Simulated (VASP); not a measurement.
# Si (I4/mmm) in VASP: further runs

The runs below take Si through single point, with PBE, PBE+D3(BJ).

Program: VASP 6.6.1. These are calculated values, not measurements. Logs are shortened: lines on timing, memory, paths and dates and some standing lists are left out, and cuts for length are marked.

## (1) The cell of the first run

Symmetry: I4/mmm, No. 139, tetragonal system. The conventional cell has a = 6.465 Å, b = 6.465 Å, c = 3.764 Å, α = 90.00°, β = 90.00°, γ = 90.00°. Si (site symmetry m2m) has 4 Si at 2.28 to 2.32 Å within 3.0 Å.

## (2) Single point, PBE (19.67 Å³/atom)

INCAR

```
PREC = Accurate ; ENCUT = 520
EDIFF = 1E-6 ; ISMEAR = 0
SIGMA = 0.01 ; LREAL = False
LASPH = True ; NELM = 80
ALGO = Normal ; ISIF = 2
LWAVE = False ; LCHARG = True
GGA = PE ; LELF = True
LVHAR = True ; NBANDS = 16
```

KPOINTS

```
regular mesh
0
Gamma
  10 10 10
```

POSCAR

```
Si
1.0
   -3.2323810016      3.2323810016      1.8821736230
    3.2323810016     -3.2323810016      1.8821736230
    3.2323810016      3.2323810016     -1.8821736230
Si
4
Direct
    0.1794864786      0.1794864786      0.3589729571
    0.8205135214      0.8205135214      0.6410270429
    0.1794864786      0.8205135214      0.0000000000
    0.8205135214      0.1794864786      0.0000000000
```

Potentials or basis: VASP PAW PBE potentials, release 64 (Si).

The run is started by

```bash
$ cat potpaw_PBE.64/Si/POTCAR > POTCAR
$ mpirun -np 1 vasp_std > vasp.out
```

OUTCAR:

```text
PREC = Accurate
   ENCUT = 520
   EDIFF = 1E-6
   ISMEAR = 0
   LREAL = False
   LASPH = True
   NELM = 80
   ISIF = 2
   GGA = PE

 ion  position               nearest neighbor table
   1  0.179  0.179  0.359-   2 2.28   2 2.28   3 2.32   4 2.32
   2  0.821  0.821  0.641-   1 2.28   1 2.28   4 2.32   3 2.32
   3  0.179  0.821  0.000-   4 2.28   4 2.28   2 2.32   1 2.32
   4  0.821  0.179  0.000-   3 2.28   3 2.28   2 2.32   1 2.32

  LATTYP: Found a body centered tetragonal cell.
 ALAT       =     6.4647620032
 C/A-ratio  =     0.5822870578

  Lattice vectors:

 A1 = (  -3.2323810016,   3.2323810016,   1.8821736230)
 A2 = (   3.2323810016,  -3.2323810016,   1.8821736230)
 A3 = (   3.2323810016,   3.2323810016,  -1.8821736230)

Analysis of symmetry for initial positions (statically):
=====================================================================
 Subroutine PRICEL returns:
 Original cell was already a primitive cell.

 Routine SETGRP: Setting up the symmetry group for a
 body centered tetragonal supercell.

 Subroutine GETGRP returns: Found 16 space group operations
 (whereof 16 operations were pure point group operations)
 out of a pool of 16 trial point group operations.

The static configuration has the point symmetry D_4h.

Analysis of symmetry for dynamics (positions and initial velocities):
=====================================================================
 Subroutine PRICEL returns:
 Original cell was already a primitive cell.

 Routine SETGRP: Setting up the symmetry group for a
 body centered tetragonal supercell.

 Subroutine GETGRP returns: Found 16 space group operations
 (whereof 16 operations were pure point group operations)
 out of a pool of 16 trial point group operations.

The dynamic configuration has the point symmetry D_4h.

 Subroutine INISYM returns: Found 16 space group operations
 (whereof 16 operations are pure point group operations),
 and found     1 'primitive' translations

----------------------------------------------------------------------------------------

                                     Primitive cell

  volume of cell :      78.6620

  direct lattice vectors                    reciprocal lattice vectors
    -3.232381002  3.232381002  1.882173623     0.000000000  0.154684735  0.265650307
     3.232381002 -3.232381002  1.882173623     0.154684735  0.000000000  0.265650307
     3.232381002  3.232381002 -1.882173623     0.154684735  0.154684735  0.000000000

  length of vectors
     4.943597013  4.943597013  4.943597013     0.307404380  0.307404380  0.218757251

  position of ions in fractional coordinates (direct lattice)
     0.179486479  0.179486479  0.358972957
     0.820513521  0.820513521  0.641027043
     0.179486479  0.820513521  0.000000000
     0.820513521  0.179486479  0.000000000

  ion indices of the primitive-cell ions
   primitive index   ion index
                 1           1
                 2           2
                 3           3
                 4           4

----------------------------------------------------------------------------------------

 KPOINTS: regular mesh

Automatic generation of k-mesh.
 Grid dimensions read from file:
 generate k-points for:   10   10   10

 Generating k-lattice:

  Cartesian coordinates                     Fractional coordinates (reciprocal lattice)
     0.000000000  0.015468474  0.026565031     0.100000000 -0.000000000  0.000000000
     0.015468474  0.000000000  0.026565031    -0.000000000  0.100000000  0.000000000
     0.015468474  0.015468474  0.000000000     0.000000000  0.000000000  0.100000000

  Length of vectors
     0.030740438  0.030740438  0.021875725

  Shift w.r.t. Gamma in fractional coordinates (k-lattice)
     0.000000000  0.000000000  0.000000000

 Subroutine IBZKPT returns following result:
 ===========================================

 Found    102 irreducible k-points:

 Following reciprocal coordinates:
            Coordinates               Weight
  0.000000  0.000000  0.000000      1.000000
  0.100000 -0.000000  0.000000      8.000000
  0.200000 -0.000000  0.000000      8.000000
  0.300000  0.000000 -0.000000      8.000000
  0.400000  0.000000 -0.000000      8.000000
  0.500000  0.000000  0.000000      4.000000
[... 16 lines left out ...]
  0.300000  0.300000  0.000000      8.000000
  0.400000  0.300000  0.000000     16.000000
 [... further k-points ...]
   k-points           NKPTS =    102   k-points in BZ     NKDIM =    102   number of bands    NBANDS=     16
   number of dos      NEDOS =    301   number of ions     NIONS =      4
   total plane-waves  NPLWV =  64000
   dimension x,y,z NGX =    40 NGY =   40 NGZ =   40
   dimension x,y,z NGXF=    80 NGYF=   80 NGZF=   80
   ions per type =               4
   NGX,Y,Z   is equivalent  to a cutoff of  13.45, 13.45, 13.45 a.u.
   NGXF,Y,Z  is equivalent  to a cutoff of  26.90, 26.90, 26.90 a.u.
 SYSTEM =  unknown system
   PREC   = accura    normal or accurate (medium, high low for compatibility)
   ISTART =      0    job   : 0-new  1-cont  2-samecut
   ICHARG =      2    charge: 1-file 2-atom 10-const
   ISPIN  =      1    spin polarized calculation?
   LNONCOLLINEAR =      F non collinear calculations
   LSORBIT =      F    spin-orbit coupling
   LASPH  =      T    aspherical Exc in radial PAW
   ENCUT  =  520.0 eV  38.22 Ry    6.18 a.u.   9.19  9.19  9.19*2*pi/ulx,y,z
   NELM   =     80;   NELMIN=  2; NELMDL= -5     # of ELM steps
   EDIFF  = 0.1E-05   stopping-criterion for ELM
   LREAL  =      F    real-space projection
   EDIFFG = 0.1E-04   stopping-criterion for IOM
   NSW    =      0    number of steps for IOM
   IBRION =     -1    ionic relax: 0-MD 1-quasi-New 2-CG
   NFREE  =      0    steps in history (QN), initial steepest desc. (CG)
   ISIF   =      2    stress and relaxation
   ISYM   =      2    0-nonsym 1-usesym 2-fastsym
   POTIM  = 0.5000    time-step for ionic-motion
   TEBEG  =    0.0;   TEEND  =   0.0 temperature during run
   PSTRESS=    0.0 pullay stress
   NELECT =      16.0000    total number of electrons
   NUPDOWN=      -1.0000    fix difference up-down
   EMIN   =  10.00;   EMAX   =-10.00  energy-range for DOS
   EFERMI =   0.00;   METHOD = LEGACY
   ISMEAR =     0;   SIGMA  =   0.01  broadening in eV -4-tet -1-fermi 0-gaus
   EFERMI_NEDOS =   21; number of points for ismear=-14 and -15
   IALGO  =     38    algorithm
   IMIX   =      4    mixing-type and parameters
     AMIX     =   0.40;   BMIX     =  1.00
     AMIX_MAG =   1.60;   BMIX_MAG =  1.00
  volume/ion in A,a.u.               =      19.67       132.71
  Fermi-wavevector in a.u.,A,eV,Ry     =   0.962779  1.819388 12.611828  0.926943
  Thomas-Fermi vector in A             =   2.092267
   LORBIT       =      0    0 simple, 1 ext, 2 COOP (PROOUT), +10 PAW based schemes
   GGA     = PE    functional components
   LHFCALC =     F    Hartree Fock is set to
   AEXX    =    0.0000 exact exchange contribution
   IVDW    =     0    specifies the selected vdW correction
   LEPSILON=     F    determine dielectric tensor
   LRPA    =     F    only Hartree local field effects (RPA)
 non-spin polarized calculation
 Gauss-broadening in eV      SIGMA  =   0.01
  energy-cutoff  :      520.00
  volume of cell :       78.66
 maximum number of plane-waves:      2130
 NGX is ok and might be reduce to    40
   NGX = 19   NGY = 19   NGZ = 19

 number of electron      16.0000000 magnetization

 Free energy of the ion-electron system (eV)
  ---------------------------------------------------
  ext. energy  EPLUGINS =         0.00000000
  ---------------------------------------------------
  free energy    TOTEN  =       -21.09067022 eV

  energy without entropy =      -21.09067022  energy(sigma->0) =      -21.09067022

 E-fermi :   6.3508     XC(G=0):  -9.3891

 val. band max:        6.3090699853   @ k =   0.5000   0.5000   0.5000
 cond. band min:       6.4132172887   @ k =  -0.1000  -0.2000   0.1000
 fundamental gap:      0.1041473035
 Fermi energy:         6.3508118913

 k-point     1 :       0.0000    0.0000    0.0000
  band No.  band energies     occupation
      1      -6.3536      2.00000
      2      -1.7675      2.00000
      3       0.4958      2.00000
      4       0.4958      2.00000
      5       2.2186      2.00000
      6       4.5857      2.00000
[... 8 lines left out ...]
     15      11.5206      0.00000
     16      13.3870      0.00000

 k-point     2 :       0.1000   -0.0000    0.0000
  band No.  band energies     occupation
      1      -6.2360      2.00000
      2      -1.8032      2.00000
      3       0.3437      2.00000
      4       0.6847      2.00000
      5       2.3301      2.00000
      6       3.9347      2.00000
[... 8 lines left out ...]
     15      11.0641      0.00000
     16      13.9628      0.00000

 k-point     3 :       0.2000   -0.0000    0.0000
  band No.  band energies     occupation
      1      -5.8890      2.00000
      2      -1.8354      2.00000
      3      -0.0857      2.00000
      4       1.0018      2.00000
      5       2.4988      2.00000
      6       2.8086      2.00000
[... 8 lines left out ...]
     15      11.5968      0.00000
     16      13.5775      0.00000

 k-point     4 :       0.3000    0.0000   -0.0000
  band No.  band energies     occupation
      1      -5.3357      2.00000
      2      -1.7647      2.00000
      3      -0.8374      2.00000
      4       0.7817      2.00000
      5       1.9725      2.00000
      6       2.5804      2.00000
[... 8 lines left out ...]
     15      12.5602      0.00000
     16      13.1983      0.00000

 k-point     5 :       0.4000    0.0000   -0.0000
  band No.  band energies     occupation
      1      -4.6563      2.00000
      2      -1.7843      2.00000
      3      -1.5805      2.00000
      4       0.1924      2.00000
      5       1.6383      2.00000
      6       2.5331      2.00000
[... 8 lines left out ...]
     15      12.5312      0.00000
     16      13.9342      0.00000

 k-point     6 :       0.5000    0.0000    0.0000
  band No.  band energies     occupation
      1      -4.2283      2.00000
      2      -2.3318      2.00000
      3      -1.4451      2.00000
      4      -0.1139      2.00000
      5       1.5653      2.00000
      6       2.5000      2.00000
[... 8 lines left out ...]
     15      11.8708      0.00000
     16      14.0528      0.00000

 k-point     7 :       0.1000    0.1000    0.0000
  band No.  band energies     occupation
      1      -5.9468      2.00000
      2      -1.6596      2.00000
      3       0.4216      2.00000
      4       0.4522      2.00000
      5       2.2963      2.00000
      6       3.0549      2.00000
[... 8 lines left out ...]
     15      11.0277      0.00000
     16      14.1780      0.00000

 k-point     8 :       0.2000    0.1000    0.0000
  band No.  band energies     occupation
      1      -5.4451      2.00000
      2      -1.5682      2.00000
      3      -0.3107      2.00000
      4       0.3183      2.00000
      5       2.0896      2.00000
      6       2.5517      2.00000
[... 8 lines left out ...]
     15      12.5839      0.00000
     16      13.1587      0.00000

 k-point     9 :       0.3000    0.1000    0.0000
  band No.  band energies     occupation
      1      -4.7900      2.00000
      2      -1.6434      2.00000
      3      -1.1947      2.00000
      4      -0.1016      2.00000
      5       1.7486      2.00000
      6       2.5715      2.00000
[... 8 lines left out ...]
     15      12.9159      0.00000
     16      14.0916      0.00000
[... 172 lines left out ...]
 k-point    19 :       0.5000    0.2000    0.0000
  band No.  band energies     occupation
      1      -4.8326      2.00000
      2      -2.8515      2.00000
      3      -1.1053      2.00000
      4       1.0261      2.00000
      5       1.7087      2.00000
      6       3.1879      2.00000
[... 8 lines left out ...]
     15      12.7846      0.00000
     16      13.1895      0.00000

 k-point    20 :      -0.4000    0.2000    0.0000
  band No.  band energies     occupation
      1      -5.4453      2.00000
      2      -2.9783      2.00000
      3      -0.3632      2.00000
      4       1.4799      2.00000
      5       2.4301      2.00000
      6       3.2917      2.00000
[... 8 lines left out ...]
     15      12.2969      0.00000
     16      12.7319      0.00000

 k-point    21 :      -0.3000    0.2000    0.0000
  band No.  band energies     occupation
      1      -5.8901      2.00000
      2      -2.9011      2.00000
      3       0.1727      2.00000
      4       1.1945      2.00000
      5       3.4682      2.00000
      6       3.6330      2.00000
[... 8 lines left out ...]
     15      12.2396      0.00000
     16      13.2521      0.00000

 k-point    22 :      -0.2000    0.2000    0.0000
  band No.  band energies     occupation
      1      -6.1195      2.00000
      2      -2.6378      2.00000
      3       0.5506      2.00000
      4       0.6859      2.00000
      5       3.2583      2.00000
      6       4.3511      2.00000
[... 8 lines left out ...]
     15      12.0014      0.00000
     16      14.2588      0.00000

 k-point    23 :       0.3000    0.3000    0.0000
  band No.  band energies     occupation
      1      -4.1310      2.00000
      2      -2.6914      2.00000
      3      -1.8516      2.00000
      4       0.3534      2.00000
      5       1.4747      2.00000
      6       3.1558      2.00000
[... 8 lines left out ...]
     15      13.0258      0.00000
     16      14.1903      0.00000

 k-point    24 :       0.4000    0.3000    0.0000
  band No.  band energies     occupation
      1      -4.5500      2.00000
      2      -3.3028      2.00000
      3      -1.1173      2.00000
      4       1.0263      2.00000
      5       1.7191      2.00000
      6       3.0149      2.00000
[... 8 lines left out ...]
     15      12.4841      0.00000
     16      13.3270      0.00000

 [... further k-points ...]
[... 5 lines left out ...]
  --------------------------------------------------------------------------------------
  -------------------------------------------------------------------------------------
  Total        4.5278983      4.5278983      4.5086631      0.0000000      0.0000000     -0.0000000
  in kB       92.2236872     92.2236872     91.8319064      0.0000000      0.0000000     -0.0000000
  external PRESSURE =      92.0930936 kB  Pullay stress =       0.0000000 kB

 VOLUME and BASIS-vectors are now :
 -----------------------------------------------------------------------------
  energy-cutoff  :      520.00
  volume of cell :       78.66
      direct lattice vectors                 reciprocal lattice vectors
    -3.232381002  3.232381002  1.882173623     0.000000000  0.154684735  0.265650307
     3.232381002 -3.232381002  1.882173623     0.154684735  0.000000000  0.265650307
     3.232381002  3.232381002 -1.882173623     0.154684735  0.154684735  0.000000000

 POSITION                                       TOTAL-FORCE (eV/Angst)
 -----------------------------------------------------------------------------------
      1.16034      1.16034      0.00000         0.001053      0.001053     -0.000000
      2.07204      2.07204      1.88217        -0.001053     -0.001053     -0.000000
      2.07204     -2.07204      1.88217        -0.001053      0.001053     -0.000000
     -2.07204      2.07204      1.88217         0.001053     -0.001053      0.000000
 -----------------------------------------------------------------------------------
    total drift:                               -0.000000     -0.000000      0.000000

  FREE ENERGIE OF THE ION-ELECTRON SYSTEM (eV)
  ---------------------------------------------------
  free  energy   TOTEN  =       -21.0906702230 eV

  energy  without entropy=      -21.0906702230  energy(sigma->0) =      -21.09067022
```

It took 3.1 min on 1 thread of Intel Xeon 8259CL, shared host; peak memory 0.28 GiB.

What came out:

```yaml
Free_energy: -21.0907 eV
Pressure: 9.2 GPa
Band_gap_on_the_k_mesh: 0.10 eV (least direct gap 0.14 eV)
```

Caveat: the cell stands under pressure. A k mesh can miss the band edges.

(Continued in part 2 of 2.)
